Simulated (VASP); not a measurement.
# TlBi2 (P6/mmm) in VASP: a series of runs

The runs below take TlBi2 through single point, with PBEsol, BLYP, LDA.

Program: VASP 6.6.1. These are calculated values, not measurements. Logs are shortened: lines on timing, memory, paths and dates and some standing lists are left out, and cuts for length are marked.

## Step 1: The cell of the first run

It takes space group P6/mmm (No. 191, hexagonal). Conventional cell: a = 5.709 Å, b = 5.709 Å, c = 3.394 Å, α = 90.00°, β = 90.00°, γ = 120.00°. Tl (site symmetry 6/mmm) has 2 Tl at 3.39 Å and 12 Bi at 3.71 Å within 4.5 Å. Within 4.3 Å of Bi (site symmetry -6m2) lie 5 Bi at 3.30 to 3.39 Å and 6 Tl at 3.71 Å.

## Step 2: Single point, PBEsol

Contents of INCAR:

```
  PREC = Accurate
  ENCUT = 520
  EDIFF = 1E-7
  ISMEAR = -1
  SIGMA = 0.1
  LREAL = False
  LASPH = True
  NELM = 100
  ALGO = Normal
  ISIF = 2
  LWAVE = False
  LCHARG = True
  GGA = PS
  LELF = True
  LVHAR = True
  NBANDS = 28
```

Contents of KPOINTS:

```
regular mesh
0
Gamma
  6 6 8
```

Contents of POSCAR:

```
TlBi2
1.0
    5.7086645000      0.0000000000      0.0000000000
   -2.8543322500      4.9438484800      0.0000000000
    0.0000000000      0.0000000000      3.3937555800
Tl Bi
1 2
Direct
    0.0000000000      0.0000000000      0.0000000000
    0.6666666667      0.3333333333      0.5000000000
    0.3333333333      0.6666666667      0.5000000000
```

Potentials or basis: VASP PAW PBE potentials, release 64 (Tl_d, Bi_d).

Command:

```console
cat potpaw_PBE.64/Tl_d/POTCAR potpaw_PBE.64/Bi_d/POTCAR > POTCAR
mpirun -np 1 vasp_std > vasp.out
```

OUTCAR:

```text
PREC = Accurate
   ENCUT = 520
   EDIFF = 1E-7
   ISMEAR = -1
   LREAL = False
   LASPH = True
   NELM = 100
   ISIF = 2
   GGA = PS

 ion  position               nearest neighbor table
   1  0.000  0.000  0.000-   2 3.71   3 3.71   2 3.71   3 3.71   2 3.71   2 3.71   3 3.71   3 3.71
                             2 3.71   2 3.71   3 3.71   3 3.71
   2  0.667  0.333  0.500-   3 3.30   3 3.30   3 3.30   1 3.71   1 3.71   1 3.71   1 3.71   1 3.71
                             1 3.71
   3  0.333  0.667  0.500-   2 3.30   2 3.30   2 3.30   1 3.71   1 3.71   1 3.71   1 3.71   1 3.71
                             1 3.71

  LATTYP: Found a hexagonal cell.
 ALAT       =     5.7086645000
 C/A-ratio  =     0.5944920357

  Lattice vectors:

 A1 = (   5.7086645000,   0.0000000000,   0.0000000000)
 A2 = (  -2.8543322500,   4.9438484800,   0.0000000000)
 A3 = (   0.0000000000,   0.0000000000,   3.3937555800)

Analysis of symmetry for initial positions (statically):
=====================================================================
 Subroutine PRICEL returns:
 Original cell was already a primitive cell.

 Routine SETGRP: Setting up the symmetry group for a
 hexagonal supercell.

 Subroutine GETGRP returns: Found 24 space group operations
 (whereof 24 operations were pure point group operations)
 out of a pool of 24 trial point group operations.

The static configuration has the point symmetry D_6h.

Analysis of symmetry for dynamics (positions and initial velocities):
=====================================================================
 Subroutine PRICEL returns:
 Original cell was already a primitive cell.

 Routine SETGRP: Setting up the symmetry group for a
 hexagonal supercell.

 Subroutine GETGRP returns: Found 24 space group operations
 (whereof 24 operations were pure point group operations)
 out of a pool of 24 trial point group operations.

The dynamic configuration has the point symmetry D_6h.

 Subroutine INISYM returns: Found 24 space group operations
 (whereof 24 operations are pure point group operations),
 and found     1 'primitive' translations

----------------------------------------------------------------------------------------

                                     Primitive cell

  volume of cell :      95.7812

  direct lattice vectors                    reciprocal lattice vectors
     5.708664500  0.000000000  0.000000000     0.175172319  0.101135786  0.000000000
    -2.854332250  4.943848480  0.000000000     0.000000000  0.202271571  0.000000000
     0.000000000  0.000000000  3.393755580     0.000000000  0.000000000  0.294658816

[... 84 lines left out ...]
   NELM   =    100;   NELMIN=  2; NELMDL= -5     # of ELM steps
   EDIFF  = 0.1E-06   stopping-criterion for ELM
   LREAL  =      F    real-space projection
   EDIFFG = 0.1E-05   stopping-criterion for IOM
   NSW    =      0    number of steps for IOM
   IBRION =     -1    ionic relax: 0-MD 1-quasi-New 2-CG
   NFREE  =      0    steps in history (QN), initial steepest desc. (CG)
   ISIF   =      2    stress and relaxation
   ISYM   =      2    0-nonsym 1-usesym 2-fastsym
   POTIM  = 0.5000    time-step for ionic-motion
   TEBEG  =    0.0;   TEEND  =   0.0 temperature during run
   PSTRESS=    0.0 pullay stress
   NELECT =      43.0000    total number of electrons
   NUPDOWN=      -1.0000    fix difference up-down
   EMIN   =  10.00;   EMAX   =-10.00  energy-range for DOS
   EFERMI =   0.00;   METHOD = LEGACY
   ISMEAR =    -1;   SIGMA  =   0.10  broadening in eV -4-tet -1-fermi 0-gaus
   EFERMI_NEDOS =   21; number of points for ismear=-14 and -15
   IALGO  =     38    algorithm
   IMIX   =      4    mixing-type and parameters
     AMIX     =   0.40;   BMIX     =  1.00
     AMIX_MAG =   1.60;   BMIX_MAG =  1.00
  volume/ion in A,a.u.               =      31.93       215.45
  Fermi-wavevector in a.u.,A,eV,Ry     =   1.253538  2.368844 21.379624  1.571358
  Thomas-Fermi vector in A             =   2.387386
   LORBIT       =      0    0 simple, 1 ext, 2 COOP (PROOUT), +10 PAW based schemes
   GGA     = PS    functional components
   LHFCALC =     F    Hartree Fock is set to
   AEXX    =    0.0000 exact exchange contribution
   IVDW    =     0    specifies the selected vdW correction
   LEPSILON=     F    determine dielectric tensor
   LRPA    =     F    only Hartree local field effects (RPA)
 non-spin polarized calculation
  energy-cutoff  :      520.00
  volume of cell :       95.78
 maximum number of plane-waves:      2641
   NGX = 21   NGY = 21   NGZ = 13

 number of electron      42.9999997 magnetization

 Free energy of the ion-electron system (eV)
  ---------------------------------------------------
  ext. energy  EPLUGINS =         0.00000000
  ---------------------------------------------------
  free energy    TOTEN  =       -11.32437529 eV

  energy without entropy =      -11.27233759  energy(sigma->0) =      -11.29835644

 E-fermi :   6.8602     XC(G=0): -10.1354

 val. band max:        6.8266733351   @ k =   0.1667   0.1667   0.3750
 cond. band min:       6.8783604827   @ k =   0.5000  -0.0000   0.2500
 fundamental gap:      0.0516871476
 Fermi energy:         6.8601742929

 k-point     1 :       0.0000    0.0000    0.0000
  band No.  band energies     occupation
      1     -16.1716      2.00000
      2     -16.0898      2.00000
      3     -16.0898      2.00000
      4     -16.0723      2.00000
      5     -16.0168      2.00000
      6     -16.0168      2.00000
[... 733 lines left out ...]
     27      10.7367      0.00000
     28      13.0135      0.00000

 [... further k-points ...]

------------------------ aborting loop because EDIFF is reached ----------------------------------------

  FORCE on cell =-STRESS in cart. coord.  units (eV):
  Direction    XX          YY          ZZ          XY          YZ          ZX
  --------------------------------------------------------------------------------------
  -------------------------------------------------------------------------------------
  Total       -1.0969490     -1.0969490     -1.2681496      0.0000000      0.0000000      0.0000000
  in kB      -18.3491851    -18.3491852    -21.2129384      0.0000000      0.0000000      0.0000000
  external PRESSURE =     -19.3037696 kB  Pullay stress =       0.0000000 kB

 VOLUME and BASIS-vectors are now :
 -----------------------------------------------------------------------------
  energy-cutoff  :      520.00
  volume of cell :       95.78
      direct lattice vectors                 reciprocal lattice vectors
     5.708664500  0.000000000  0.000000000     0.175172319  0.101135786  0.000000000
    -2.854332250  4.943848480  0.000000000     0.000000000  0.202271571  0.000000000
     0.000000000  0.000000000  3.393755580     0.000000000  0.000000000  0.294658816

 POSITION                                       TOTAL-FORCE (eV/Angst)
 -----------------------------------------------------------------------------------
      0.00000      0.00000      0.00000        -0.000000      0.000000      0.000000
      2.85433      1.64795      1.69688         0.000000      0.000000      0.000000
     -0.00000      3.29590      1.69688        -0.000000     -0.000000      0.000000
 -----------------------------------------------------------------------------------
    total drift:                                0.000000      0.000000     -0.000000

  FREE ENERGIE OF THE ION-ELECTRON SYSTEM (eV)
  ---------------------------------------------------
  free  energy   TOTEN  =       -11.3243752852 eV

  energy  without entropy=      -11.2723375909  energy(sigma->0) =      -11.29835644
```

OSZICAR:

```text
N       E                     dE             d eps       ncg     rms          rms(c)
DAV:   1     0.423453090296E+03    0.42345E+03   -0.22190E+04  1960   0.173E+03
DAV:   2     0.259761276401E+02   -0.39748E+03   -0.38973E+03  1976   0.475E+02
DAV:   3    -0.100514421289E+02   -0.36028E+02   -0.35480E+02  2332   0.153E+02
DAV:   4    -0.113030403686E+02   -0.12516E+01   -0.12471E+01  2188   0.292E+01
DAV:   5    -0.113651432724E+02   -0.62103E-01   -0.62094E-01  2692   0.629E+00    0.204E+00
DAV:   6    -0.113312702157E+02    0.33873E-01   -0.75052E-02  2232   0.239E+00    0.143E+00
DAV:   7    -0.113247244603E+02    0.65458E-02   -0.33738E-02  2192   0.166E+00    0.525E-01
DAV:   8    -0.113243717084E+02    0.35275E-03   -0.30955E-03  2160   0.444E-01    0.396E-02
DAV:   9    -0.113243743937E+02   -0.26853E-05   -0.19060E-04  2468   0.885E-02    0.157E-02
DAV:  10    -0.113243762123E+02   -0.18186E-05   -0.27914E-05  2292   0.568E-02    0.356E-03
DAV:  11    -0.113243756941E+02    0.51827E-06   -0.24280E-06  2520   0.138E-02    0.355E-03
DAV:  12    -0.113243752782E+02    0.41588E-06   -0.69521E-07  1984   0.721E-03    0.988E-04
DAV:  13    -0.113243752852E+02   -0.70313E-08   -0.44565E-08  1168   0.175E-03
   1 F= -.11324375E+02 E0= -.11298356E+02  d E =-.520377E-01
```

Wall time 63 s (1 thread of Intel Xeon Platinum 8375C at 2.90GHz (Ice Lake), shared host); peak memory 0.26 GiB.

What came out:

- Free energy: -11.3244 eV
- Pressure: -1.9 GPa
- Band gap on the k mesh: zero (an odd number of electrons rules out a gap without spin polarisation)

Stress tensor (GPa, compression positive):
```
-1.83  0.00  0.00
 0.00 -1.83  0.00
 0.00  0.00 -2.12
```

Levels at points of the mesh, in eV from the Fermi level:
```
           k point  band 20  band 21  band 22  band 23  band 24  band 25
(0.00, 0.00, 0.00)    -3.23    -1.96    -1.96     2.12     5.25     6.41
(0.50, 0.00, 0.00)    -0.60    -0.16     1.76     2.83     3.20     3.27
(0.00, 0.00, 0.50)    -1.83    -1.79    -1.79    -0.41     1.36     1.36
(0.50, 0.00, 0.50)    -2.71    -2.54    -2.31     1.19     2.19     2.20
```

Caveat: the PAW data sets were made with another functional, which shifts forces and pressure a little; spin-orbit coupling is left out, which moves the levels of the heavy elements.

(Part 1 of 2 ends here.)
